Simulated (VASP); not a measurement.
# MnRh (Pm-3m) in VASP: further runs

MnRh is run at these levels: PBEsol; tasks: single point.

Everything below comes from runs of VASP 6.6.1. Logs are shortened: lines on timing, memory, paths and dates and some standing lists are left out, and cuts for length are marked.

## Step 1: The cell of the first run

The structure is cubic, space group Pm-3m (No. 221). The conventional cell has a = 2.857 Å, b = 2.857 Å, c = 2.857 Å, α = 90.00°, β = 90.00°, γ = 90.00°. Within 3.3 Å of Mn (site symmetry m-3m) lie 8 Rh at 2.47 Å and 6 Mn at 2.86 Å. Rh (site symmetry m-3m) has 8 Mn at 2.47 Å and 6 Rh at 2.86 Å within 3.3 Å.

## Step 2: Single point, PBEsol, collinear spin, ferromagnetic start (11.66 Å³/atom)

File INCAR:

```
ALGO = Fast ; EDIFF = 1E-7
ENCUT = 520 ; GGA = PS
ISIF = 2 ; ISMEAR = 0
ISPIN = 2 ; LASPH = T
LCHARG = T ; LELF = T
LMAXMIX = 4 ; LORBIT = 11
LREAL = F ; LVHAR = T
LWAVE = F ; MAGMOM = 3.5 1
NBANDS = 25 ; NELM = 150
NUPDOWN = 4.5 ; PREC = Accurate
SIGMA = 0.15
```

File KPOINTS:

```
k-points
0
Gamma
  16 16 16
```

File POSCAR:

```
MnRh
1.0
    2.8574035476      0.0000000000      0.0000000000
    0.0000000000      2.8574035476      0.0000000000
    0.0000000000      0.0000000000      2.8574035476
Mn Rh
1 1
Direct
    0.0000000000      0.0000000000      0.0000000000
    0.5000000000      0.5000000000      0.5000000000
```

Potentials or basis: VASP PAW PBE potentials, release 64 (Mn_pv, Rh_pv).

Launch:

```console
cat potpaw_PBE.64/Mn_pv/POTCAR potpaw_PBE.64/Rh_pv/POTCAR > POTCAR
mpirun -np 1 vasp_std > vasp.out
```

OUTCAR:

```text
EDIFF = 1E-7
   ENCUT = 520
   GGA = PS
   ISIF = 2
   ISMEAR = 0
   ISPIN = 2
   LASPH = T
   LORBIT = 11
   LREAL = F
   NELM = 150
   NUPDOWN = 4.5
   PREC = Accurate

 ion  position               nearest neighbor table
   1  0.000  0.000  0.000-   2 2.47   2 2.47   2 2.47   2 2.47   2 2.47   2 2.47   2 2.47   2 2.47

   2  0.500  0.500  0.500-   1 2.47   1 2.47   1 2.47   1 2.47   1 2.47   1 2.47   1 2.47   1 2.47

  LATTYP: Found a simple cubic cell.
 ALAT       =     2.8574035476

  Lattice vectors:

 A1 = (   2.8574035476,   0.0000000000,   0.0000000000)
 A2 = (   0.0000000000,   2.8574035476,   0.0000000000)
 A3 = (   0.0000000000,   0.0000000000,   2.8574035476)

Analysis of symmetry for initial positions (statically):
=====================================================================
 Subroutine PRICEL returns:
 Original cell was already a primitive cell.

 Routine SETGRP: Setting up the symmetry group for a
 simple cubic supercell.

 Subroutine GETGRP returns: Found 48 space group operations
 (whereof 48 operations were pure point group operations)
 out of a pool of 48 trial point group operations.

The static configuration has the point symmetry O_h .

Analysis of symmetry for dynamics (positions and initial velocities):
=====================================================================
 Subroutine PRICEL returns:
 Original cell was already a primitive cell.

 Routine SETGRP: Setting up the symmetry group for a
 simple cubic supercell.

 Subroutine GETGRP returns: Found 48 space group operations
 (whereof 48 operations were pure point group operations)
 out of a pool of 48 trial point group operations.

The dynamic configuration has the point symmetry O_h .

Analysis of structural, dynamic, and magnetic symmetry:
=====================================================================
 Subroutine PRICEL returns:
 Original cell was already a primitive cell.

 Routine SETGRP: Setting up the symmetry group for a
 simple cubic supercell.

 Subroutine GETGRP returns: Found 48 space group operations
 (whereof 48 operations were pure point group operations)
 out of a pool of 48 trial point group operations.

The overall configuration has the point symmetry O_h .

 Subroutine INISYM returns: Found 48 space group operations
 (whereof 48 operations are pure point group operations),
 and found     1 'primitive' translations

----------------------------------------------------------------------------------------

                                     Primitive cell

  volume of cell :      23.3300

  direct lattice vectors                    reciprocal lattice vectors
     2.857403548  0.000000000  0.000000000     0.349968068  0.000000000  0.000000000
     0.000000000  2.857403548  0.000000000     0.000000000  0.349968068  0.000000000
     0.000000000  0.000000000  2.857403548     0.000000000  0.000000000  0.349968068

  length of vectors
     2.857403548  2.857403548  2.857403548     0.349968068  0.349968068  0.349968068

  position of ions in fractional coordinates (direct lattice)
     0.000000000  0.000000000  0.000000000
     0.500000000  0.500000000  0.500000000

  ion indices of the primitive-cell ions
   primitive index   ion index
                 1           1
                 2           2

----------------------------------------------------------------------------------------

 KPOINTS: k-points

Automatic generation of k-mesh.
 Grid dimensions read from file:
 generate k-points for:   16   16   16

 Generating k-lattice:

  Cartesian coordinates                     Fractional coordinates (reciprocal lattice)
     0.021873004  0.000000000  0.000000000     0.062500000  0.000000000  0.000000000
     0.000000000  0.021873004  0.000000000     0.000000000  0.062500000  0.000000000
     0.000000000  0.000000000  0.021873004     0.000000000  0.000000000  0.062500000

  Length of vectors
     0.021873004  0.021873004  0.021873004

  Shift w.r.t. Gamma in fractional coordinates (k-lattice)
     0.000000000  0.000000000  0.000000000

 Subroutine IBZKPT returns following result:
 ===========================================

 Found    165 irreducible k-points:

 Following reciprocal coordinates:
            Coordinates               Weight
  0.000000  0.000000  0.000000      1.000000
  0.062500  0.000000  0.000000      6.000000
  0.125000  0.000000  0.000000      6.000000
  0.187500  0.000000  0.000000      6.000000
  0.250000  0.000000  0.000000      6.000000
  0.312500  0.000000  0.000000      6.000000
[... 16 lines left out ...]
  0.437500  0.125000  0.000000     24.000000
  0.500000  0.125000  0.000000     12.000000
 [... further k-points ...]
   k-points           NKPTS =    165   k-points in BZ     NKDIM =    165   number of bands    NBANDS=     25
   number of dos      NEDOS =    301   number of ions     NIONS =      2
   total plane-waves  NPLWV =  13824
   dimension x,y,z NGX =    24 NGY =   24 NGZ =   24
   dimension x,y,z NGXF=    48 NGYF=   48 NGZF=   48
   ions per type =               1   1
   NGX,Y,Z   is equivalent  to a cutoff of  13.96, 13.96, 13.96 a.u.
   NGXF,Y,Z  is equivalent  to a cutoff of  27.93, 27.93, 27.93 a.u.
 SYSTEM =  unknown system
   PREC   = accura    normal or accurate (medium, high low for compatibility)
   ISTART =      0    job   : 0-new  1-cont  2-samecut
   ICHARG =      2    charge: 1-file 2-atom 10-const
   ISPIN  =      2    spin polarized calculation?
   LNONCOLLINEAR =      F non collinear calculations
   LSORBIT =      F    spin-orbit coupling
   LASPH  =      T    aspherical Exc in radial PAW
   ENCUT  =  520.0 eV  38.22 Ry    6.18 a.u.   5.31  5.31  5.31*2*pi/ulx,y,z
   NELM   =    150;   NELMIN=  2; NELMDL= -5     # of ELM steps
   EDIFF  = 0.1E-06   stopping-criterion for ELM
   LREAL  =      F    real-space projection
   EDIFFG = 0.1E-05   stopping-criterion for IOM
   NSW    =      0    number of steps for IOM
   IBRION =     -1    ionic relax: 0-MD 1-quasi-New 2-CG
   NFREE  =      0    steps in history (QN), initial steepest desc. (CG)
   ISIF   =      2    stress and relaxation
   ISYM   =      2    0-nonsym 1-usesym 2-fastsym
   POTIM  = 0.5000    time-step for ionic-motion
   TEBEG  =    0.0;   TEEND  =   0.0 temperature during run
   PSTRESS=    0.0 pullay stress
   NELECT =      28.0000    total number of electrons
   NUPDOWN=       4.5000    fix difference up-down
   EMIN   =  10.00;   EMAX   =-10.00  energy-range for DOS
   EFERMI =   0.00;   METHOD = LEGACY
   ISMEAR =     0;   SIGMA  =   0.15  broadening in eV -4-tet -1-fermi 0-gaus
   EFERMI_NEDOS =   21; number of points for ismear=-14 and -15
   IALGO  =     68    algorithm
   IMIX   =      4    mixing-type and parameters
     AMIX     =   0.40;   BMIX     =  1.00
     AMIX_MAG =   1.60;   BMIX_MAG =  1.00
  volume/ion in A,a.u.               =      11.66        78.72
  Fermi-wavevector in a.u.,A,eV,Ry     =   1.739760  3.287669 41.181621  3.026764
  Thomas-Fermi vector in A             =   2.812539
   LORBIT       =     11    0 simple, 1 ext, 2 COOP (PROOUT), +10 PAW based schemes
   GGA     = PS    functional components
   LHFCALC =     F    Hartree Fock is set to
   AEXX    =    0.0000 exact exchange contribution
   IVDW    =     0    specifies the selected vdW correction
   LEPSILON=     F    determine dielectric tensor
   LRPA    =     F    only Hartree local field effects (RPA)
 spin polarized calculation
 RMM-DIIS sequential band-by-band and
 Gauss-broadening in eV      SIGMA  =   0.15
  energy-cutoff  :      520.00
  volume of cell :       23.33
 maximum number of plane-waves:       647
 NGX is ok and might be reduce to    24
   NGX = 11   NGY = 11   NGZ = 11

 number of electron      28.0000002 magnetization       4.5000002

 Free energy of the ion-electron system (eV)
  ---------------------------------------------------
  ext. energy  EPLUGINS =         0.00000000
  ---------------------------------------------------
  free energy    TOTEN  =       -17.40011517 eV

  energy without entropy =      -17.38465450  energy(sigma->0) =      -17.39238484

 E-fermi :  11.4231     XC(G=0): -14.4280

 val. band max:       12.8397752508   @ k =   0.1875   0.0625   0.0000
 cond. band min:      11.4513400851   @ k =   0.5000   0.4375   0.2500
 fundamental gap:     -1.3884351658
 Fermi energy:        12.8437260642

 spin component 1

 k-point     1 :       0.0000    0.0000    0.0000
  band No.  band energies     occupation
      1     -37.0472      1.00000
      2     -37.0472      1.00000
      3     -37.0472      1.00000
      4     -34.3835      1.00000
      5     -34.3835      1.00000
      6     -34.3835      1.00000
[... 17 lines left out ...]
     24      32.5971      0.00000
     25      32.5973      0.00000
[... 621 lines left out ...]
      3     -37.0057      1.00000
      4     -34.6337      1.00000
      5     -34.4259      1.00000
      6     -34.4017      1.00000
[... 17 lines left out ...]
     24      32.2338      0.00000
     25      33.5246      0.00000

 [... further k-points ...]

 spin component 2

 k-point     1 :       0.0000    0.0000    0.0000
  band No.  band energies     occupation
      1     -33.9161      1.00000
      2     -33.9161      1.00000
      3     -33.9161      1.00000
      4     -33.1686      1.00000
      5     -33.1686      1.00000
      6     -33.1686      1.00000
[... 17 lines left out ...]
     24      33.0266      0.00000
     25      33.0275      0.00000
[... 621 lines left out ...]
      3     -33.7072      1.00000
      4     -33.3872      1.00000
      5     -33.3530      1.00000
      6     -33.3202      1.00000
[... 17 lines left out ...]
     24      32.8991      0.00000
     25      34.5119      0.00000

 [... further k-points ...]
[... 5 lines left out ...]
  --------------------------------------------------------------------------------------
  -------------------------------------------------------------------------------------
  Total        6.7537078      6.7537078      6.7537078      0.0000000      0.0000000     -0.0000000
  in kB      463.8078644    463.8078644    463.8078644      0.0000000      0.0000000     -0.0000000
  external PRESSURE =     463.8078644 kB  Pullay stress =       0.0000000 kB

 VOLUME and BASIS-vectors are now :
 -----------------------------------------------------------------------------
  energy-cutoff  :      520.00
  volume of cell :       23.33
      direct lattice vectors                 reciprocal lattice vectors
     2.857403548  0.000000000  0.000000000     0.349968068  0.000000000  0.000000000
     0.000000000  2.857403548  0.000000000     0.000000000  0.349968068  0.000000000
     0.000000000  0.000000000  2.857403548     0.000000000  0.000000000  0.349968068

 POSITION                                       TOTAL-FORCE (eV/Angst)
 -----------------------------------------------------------------------------------
      0.00000      0.00000      0.00000         0.000000      0.000000      0.000000
      1.42870      1.42870      1.42870         0.000000      0.000000      0.000000
 -----------------------------------------------------------------------------------
    total drift:                                0.000000      0.000000     -0.000000

  FREE ENERGIE OF THE ION-ELECTRON SYSTEM (eV)
  ---------------------------------------------------
  free  energy   TOTEN  =       -17.4001151721 eV

  energy  without entropy=      -17.3846545045  energy(sigma->0) =      -17.39238484

 total charge

# of ion       s       p       d       tot
------------------------------------------
    1        0.413   6.385   5.103  11.901
    2        0.465   6.358   7.310  14.133
--------------------------------------------------
tot          0.878  12.743  12.413  26.034

 magnetization (x)

# of ion       s       p       d       tot
------------------------------------------
    1        0.024   0.049   3.399   3.472
    2       -0.006   0.037   0.819   0.851
--------------------------------------------------
tot          0.018   0.086   4.219   4.323
```

Run time: 2.6 min. Hardware: 1 thread of Intel Xeon 8259CL, shared host; peak memory 0.26 GiB.

What came out:

```
Free energy                                           : -17.4001 eV
Pressure                                              : 46.4 GPa
Net moment                                            : 4.50 μB per cell
Site moments                                          : Mn +3.47; Rh +0.85 μB
Valence electrons inside the program's atomic spheres : Mn 11.90; Rh 14.13
```

Caveat: the cell stands under pressure; the PAW data sets were made with another functional, which shifts forces and pressure a little; the total moment is fixed, so each spin has its own Fermi level.

(Continued in part 2 of 2.)
